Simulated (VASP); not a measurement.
A run of VASP 6.6.1:

INCAR

```
  PREC = Accurate
  ENCUT = 520
  EDIFF = 1E-6
  ISMEAR = 0
  SIGMA = 0.1
  LREAL = F
  LASPH = T
  NELM = 100
  ALGO = Fast
  ISIF = 2
  LWAVE = F
  LCHARG = F
  GGA = PE
  NBANDS = 56
```

The input KPOINTS:

```
regular mesh
0
Gamma
  2 3 3
```

POSCAR

```
Na8Au3
1.0
    0.0000000000     -0.0000007400     11.2099220000
    3.7642150000     -3.7642151900      2.8024802500
    3.7642150000      3.7642151900     -2.8024802500
Au Na
3 8
Direct
    0.1105717195      0.0179892633     -0.0256997687
    0.4998713719      0.0006328850      0.0008837659
    0.8901446657     -0.0168324140      0.0278809327
    0.3295252796      0.5899673367      0.8045831871
    0.1040760737      0.1571546777      0.5101037016
    0.1847366763      0.4689483460      0.1156008894
    0.4099448853      0.8434034207      0.4097372740
    0.8160239358      0.5321359783      0.8865183759
    0.5907582766      0.1577357624      0.5923890313
    0.6711570709      0.4112361359      0.1975370080
    0.8967698741      0.8439281855      0.4921902349
```

Potentials or basis: VASP PAW PBE potentials, release 64 (Au, Na_pv).

Command:

```bash
$ cat potpaw_PBE.64/Au/POTCAR potpaw_PBE.64/Na_pv/POTCAR > POTCAR
$ mpirun -np 1 vasp_std > vasp.out
```

Hardware: 1 thread of Intel(R) Xeon(R) 6975P-C (Granite Rapids) (shared host).

How long does it take, and how much memory?

It took 2.3 min on 1 thread of Intel(R) Xeon(R) 6975P-C (Granite Rapids), with other jobs on the host, peak memory 0.47 GiB. Counts: scf iterations 15, k points 10.
